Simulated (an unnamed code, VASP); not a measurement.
**Cross-check of SiO2 between VASP and the unnamed code**

One calculation is typed for both programs; each brings its own data sets. How far apart do they land? The cell is taken from a series of runs on this material, whose earlier steps may have relaxed, scaled, displaced or heated it; both programs get it as it stands.

Main program and level: unnamed code; plane waves, with VASP 6.6.1 beside it; PBEsol.

### 1. Set-up

The structure is trigonal, space group R32 (No. 155). Conventional cell: a = 7.996 Å, b = 7.996 Å, c = 7.863 Å, α = 90.00°, β = 90.00°, γ = 120.00°. Si has 4 O at 1.62 to 1.63 Å nearest. Nearest to O lie 2 Si at 1.63 Å. Nearest to O lie 2 Si at 1.62 Å. Farther neighbours and most contacts between anions are not listed.

### 2. The unnamed code: relaxation of cell and atoms, PBEsol

The unnamed code runs on its PAW soft_1 files.

The relaxed volume is the usual yardstick between codes: in a stiff, nearly cubic crystal its relative difference is about their pressure difference at one cell divided by the bulk modulus.

Input file input.yaml:

```yaml
crystal:
  lattice:
    - [3.9980345514, 2.3082663245, 2.6208728716]
    - [-3.9980345514, 2.3082663245, 2.6208728716]
    - [0.0, -4.616532649, 2.6208728716]
  atoms:
    - { symbol: Si, position: [0.7148102688, 0.2851897312, 0.5] }
    - { symbol: Si, position: [0.5, 0.7148102688, 0.2851897312] }
    - { symbol: Si, position: [0.2851897312, 0.5, 0.7148102688] }
    - { symbol: O, position: [0.308955021, 0.691044979, 0.5] }
    - { symbol: O, position: [0.5, 0.308955021, 0.691044979] }
    - { symbol: O, position: [0.691044979, 0.5, 0.308955021] }
    - { symbol: O, position: [0.0, 0.3336020697, 0.6663979303] }
    - { symbol: O, position: [0.6663979303, 0.0, 0.3336020697] }
    - { symbol: O, position: [0.3336020697, 0.6663979303, 0.0] }
kpoints:
  mp_grid: { grid: [6, 6, 6] }
hamiltonian:
  xc: pbesol
  pseudopotentials: { kind: paw, paw: { folder: soft_1 }, xc_functional: pbe }
scf:
  occupations: { method: fixed }
output:
  forces: true
  stress: true
  eigenvalues: true
basis:
  ecutwfc: 600.0
relax:
  adjacent_minimum: "off"
  f_tol: 0.001
  max_steps: 60
  cell: { stress_tol: 0.01 }
```

The run is started by

```
> dft run input.yaml --threads 4 --pin off --max-ram 10240MiB --backend cpu --events-out ev --progress --plain --runs-dir out
```

Numbers of over 12 decimals in the logs are rounded to 6 here.

Output:

```text
Engine: dft, aarch64-unknown-linux-gnu
Pseudopotentials: kind: paw
Pseudopotential: Si, paw, valence charge 4, recommended cutoff 420 eV (normal), soft_1/Si.paw
Pseudopotential: O, paw, valence charge 6, recommended cutoff 420 eV (normal), soft_1/O.paw
Functional definition: PBEsol
  exchange = pbesol_x
  correlation = pbesol_c
Crystal: 9 atoms, lattice volume = 145.121 Å³
Basis set: ecut = 600 eV, 4829 PW (Γ), exchange–correlation on 90×90×90 points (8 copies of the dense FFT grid, shifted against one another)
Bands: 33, of which v1, the nominal top of the filled ones, is band 24 counted from 1 (23 counted from 0)
Symmetry: 6 space group operations
Space group: R32 (ITA 155), of the structure as read, at distance tolerance 5.3e-5 Å
k-points: 32 of 216 (time reversal used)
Non-local potential: Si, projectors of the file, l = 0: 2, l = 1: 2, l = 2: 1
Non-local potential: O, projectors of the file, l = 0: 2, l = 1: 2, l = 2: 1
PAW form: soft (Blöchl's): semilocal exchange-correlation on the pseudo side does not see the compensation charge
PAW frozen core: Si, regenerated for the run's functional, and the local potential with it (the file was generated under x = pbe(κ = 0.804, μ = 0.219515), c = pbe(β = 0.066725))
PAW frozen core: O, regenerated for the run's functional, and the local potential with it (the file was generated under x = pbe(κ = 0.804, μ = 0.219515), c = pbe(β = 0.066725))
PAW one-centre angular grid: Si, 110 points (default); XC on 64 Gauss nodes
PAW one-centre angular grid: O, 110 points (default); XC on 64 Gauss nodes
Initial density: superposition of atomic densities (chi_scale 0.1, normalization cell, long waves kept (reshape's long-wave potential 0.03 eV rms))
Initial wavefunctions: pseudopotential atomic-orbital guess
Functional: x = pbesol(κ = 0.804, μ = 0.123457), c = pbesol(β = 0.046)
SCF iter   1: F=—  HF=-5244.184964 eV  |F-HF|=—  |Δ(HF+E_count)|=         —  Δρ=1.08e-1  dr2=1.58e1  ethr=3.10e-3  ⟨swp⟩=4.9  Hψ=4739  notcnv=0  defer=178
preconditioner: auto → Resta (q_TF=auto, 2.269 Å⁻¹)  ε∞=2.5  [insulator: Δε(μ)=7.145 eV  Ē_g=17.725 eV  n_scr=24 (ndim 8)  ℏωp=21.4 eV  f_vac=0.202  ε∞_Penn≈2.5]
SCF iter   2: F=—  HF=-5239.858210 eV  |F-HF|=—  |Δ(HF+E_count)|=    4.33e0  Δρ=3.95e-2  dr2=9.76e-1  ethr=3.10e-3  ⟨swp⟩=4.1  Hψ=2934  notcnv=0  defer=183
SCF iter   3: F=—  HF=-5239.715495 eV  |F-HF|=—  |Δ(HF+E_count)|=   1.43e-1  Δρ=1.82e-2  dr2=3.09e-1  ethr=2.03e-3  ⟨swp⟩=2.0  Hψ=1033  notcnv=0  defer=218
SCF iter   4: F=—  HF=-5239.697059 eV  |F-HF|=—  |Δ(HF+E_count)|=   1.84e-2  Δρ=1.66e-3  dr2=5.13e-3  ethr=6.44e-4  ⟨swp⟩=2.8  Hψ=1726  notcnv=0  defer=221
SCF iter   5: F=—  HF=-5239.705335 eV  |F-HF|=—  |Δ(HF+E_count)|=   8.28e-3  Δρ=1.50e-3  dr2=2.51e-3  ethr=1.07e-5  ⟨swp⟩=4.0  Hψ=1808  notcnv=0  defer=222
SCF iter   6: F=—  HF=-5239.705234 eV  |F-HF|=—  |Δ(HF+E_count)|=   1.01e-4  Δρ=2.80e-4  dr2=1.30e-4  ethr=5.22e-6  ⟨swp⟩=3.4  Hψ=1956  notcnv=0  defer=223
SCF iter   7: F=—  HF=-5239.705470 eV  |F-HF|=—  |Δ(HF+E_count)|=   2.36e-4  Δρ=6.25e-5  dr2=7.29e-6  ethr=2.72e-7  ⟨swp⟩=2.8  Hψ=1620  notcnv=0  defer=224
SCF iter   8: F=—  HF=-5239.705428 eV  |F-HF|=—  |Δ(HF+E_count)|=   4.18e-5  Δρ=1.28e-5  dr2=3.33e-7  ethr=1.52e-8  ⟨swp⟩=2.0  Hψ=1609  notcnv=0  defer=217
SCF iter   9: F=-5239.705430 eV  HF=-5239.705430 eV  |F-HF|=4.13e-8  |Δ(HF+E_count)|=   1.47e-6  Δρ=2.38e-6  dr2=1.36e-8  ethr=2.08e-10  ⟨swp⟩=16.5  Hψ=7370  notcnv=0
SCF 1 converged in 9 iterations: F = -5239.705430 eV  dr2 = 1.36e-8
  greatest PAW one-centre occupation: 0.860 electrons in one spin orbital (limit 2), on the O atom at site 5 (counted from 0), in its partial waves of l = 0
relax step   1: F+E_penalty+E_count = -5239.70542960 eV  Δ(F+E_penalty+E_count) = +0.000e0 eV  max|allowed force component| = 4.382e-3 eV/Å  Δτ_max = 0.0000 Å  P = +0.002 GPa  Ω = 145.121 Å³  (9 SCF iters, dr2 threshold 1.00e-7 eV, accepted)
[...]
relax step   2: F+E_penalty+E_count = -5239.70543003 eV  Δ(F+E_penalty+E_count) = -4.311e-7 eV  max|allowed force component| = 2.444e-3 eV/Å  Δτ_max = 0.0001 Å  P = +0.000 GPa  Ω = 145.125 Å³  energy of the carried Pulay correction = -4.469e-7 eV  (4 SCF iters, dr2 threshold 1.20e-9 eV, accepted)
[...]
relax step   3: F+E_penalty+E_count = -5239.70542989 eV  Δ(F+E_penalty+E_count) = +1.361e-7 eV  max|allowed force component| = 4.873e-4 eV/Å  Δτ_max = 0.0001 Å  P = -0.000 GPa  Ω = 145.132 Å³  energy of the carried Pulay correction = -1.207e-6 eV  (5 SCF iters, dr2 threshold 3.73e-10 eV, accepted)
[...]
relax step   4: F+E_penalty+E_count = -5239.70543224 eV  Δ(F+E_penalty+E_count) = -2.350e-6 eV  max|allowed force component| = 4.879e-4 eV/Å  Δτ_max = 0.0000 Å  P = -0.000 GPa  Ω = 145.132 Å³  stress off target by 2.57e-3 GPa  SCF on the basis re-selected at this cell (its energy is not comparable with the rows above)  (5 SCF iters)
basis re-selected at this cell: Δ(F+E_penalty+E_count) = -2.350e-6 eV, ΔP = +0.000 GPa vs the last step (what re-selecting the basis moved, of the pressure what is left beyond the Pulay correction that the steps carried, after the strain that the cell walked since its last selection, with what the two solves' SCF thresholds leave and, on support functions, any second-order correction that the steps lacked; it is no m [...]
SCF converged after 5 iterations
Free energy (F): -5239.705432 eV
Harris-Foulkes:  -5239.705432 eV  (|F-HF|=7.46e-11)
Internal energy: -5239.705432 eV  (E = F + TS)
E sigma→0 (E₀):  -5239.705432 eV
Fermi energy:    0.153659 eV
--- Per-component energies (eV) ---
  E_band       = -315.383669
  E_kinetic    = 1160.698988
  E_local      = -3821.780744  (includes V_loc(G=0)·N_el)
  E_nonlocal   = 382.892150
  E_hartree    = 1463.598686
  E_xc         = -594.794336
  E_vxc        = -691.345571  (∫ρ·V_xc dr)
  E_paw        = -2441.737265  (= ΣΔE_a)
  E_vpaw       = -273.047111  (= ΣTr[D̂ρ^β])
  E_aug_tail   = 0.001222  (compensation charges beyond the density's cutoff)
  E_ewald      = -1388.890543
  E_core_change = 0.306410  (= ΣΔE_core)
  E_smearing   = -0.000000  (= −TS)
  E_closure    = 0.000000  (closes the sum)
  Σ components = -5239.705432   (vs F -5239.705432, Δ=0.00e0)
--- Forces (eV/Å), atoms counted from 1 ---
  atom   1  Si     0.00048789    -0.00000000     0.00000000
  atom   2  Si    -0.00024394     0.00042252    -0.00000000
  atom   3  Si    -0.00024394    -0.00042252     0.00000000
  atom   4  O      0.00021602     0.00000000     0.00000000
  atom   5  O     -0.00010801     0.00018708     0.00000000
  atom   6  O     -0.00010801    -0.00018708    -0.00000000
  atom   7  O      0.00005270    -0.00009128     0.00000000
  atom   8  O      0.00005270     0.00009128    -0.00000000
  atom   9  O     -0.00010540    -0.00000000    -0.00000000
  max |Σ_I F_I| component: 1.09e-16 eV/Å
--- Stress (GPa, compression-positive) ---
        0.001257      -0.000000      -0.000000
       -0.000000       0.001257       0.000000
       -0.000000       0.000000      -0.002570
  P = ⅓ Tr σ = -0.0000 GPa (-0.000 kbar)
--- Band table (eV; the first three rows and the last of 32) ---
  k-point 0: bands = [... 20 lower, -0.7126, -0.2129, -0.2129, 0.1537, 5.8077, 9.3075, 9.4163, 9.4163, ... 5 higher]
  k-point 1: bands = [... 20 lower, -0.6960, -0.4047, -0.0795, 0.0874, 6.0678, 9.0975, 9.2741, 9.5407, ... 5 higher]
  k-point 2: bands = [... 20 lower, -0.7281, -0.5988, -0.0965, 0.0744, 6.7319, 8.6039, 8.9889, 9.6450, ... 5 higher]
  k-point 31: bands = [... 20 lower, -0.8558, -0.8285, -0.6393, -0.6393, 8.9452, 9.2786, 9.4583, 9.4583, ... 5 higher]
--- Relaxed structure (3 steps of the walk, 3 accepted, 1 SCFs on fresh bases) ---
  F+E_penalty+E_count = -5239.70543224 eV   max|allowed force component| = 4.879e-4 eV/Å   (the final SCF, on the basis selected at the relaxed cell)
  cell:  # Å, volume = 145.1318 Å³
    - [3.998119, 2.308315, 2.620961]
    - [-3.998119, 2.308315, 2.620961]
    - [0, -4.616630, 2.620961]
  atoms:
    - { symbol: Si, position: [0.714803, 0.285197, 0.5] }
    - { symbol: Si, position: [0.5, 0.714803, 0.285197] }
    - { symbol: Si, position: [0.285197, 0.5, 0.714803] }
    - { symbol: O, position: [0.308979, 0.691021, 0.5] }
    - { symbol: O, position: [0.5, 0.308979, 0.691021] }
    - { symbol: O, position: [0.691021, 0.500000, 0.308979] }
    - { symbol: O, position: [0.0, 0.333605, 0.666395] }
    - { symbol: O, position: [0.666395, 0.0, 0.333605] }
    - { symbol: O, position: [0.333605, 0.666395, 0.0] }
```

Wall time 24 s (4 threads of Arm Neoverse V2, shared host); peak memory 0.61 GiB.

In the SCF lines HF is the Harris–Foulkes energy and dr2 the Hartree energy of the density residual, in eV; the loop may stop once dr2 is under the threshold and the program's other checks hold. Hψ counts applications of the Hamiltonian.

(Part 1 of 2 ends here.)

[Lines on the potential files, build, host, timing and source positions are cut from VASP's logs without a mark.]

[Logs are printed without paths, hosts, clocks, repeated set-up lines and the standing remarks that a program may print on its own settings, such as how far it seeks lower states.]

[Hosts, paths, dates, database ids (printed as entryN), source tags and the programs' standing remarks are cut or masked in the printed files.]

[VASP runs that did not converge can be left out without a line of their own.]
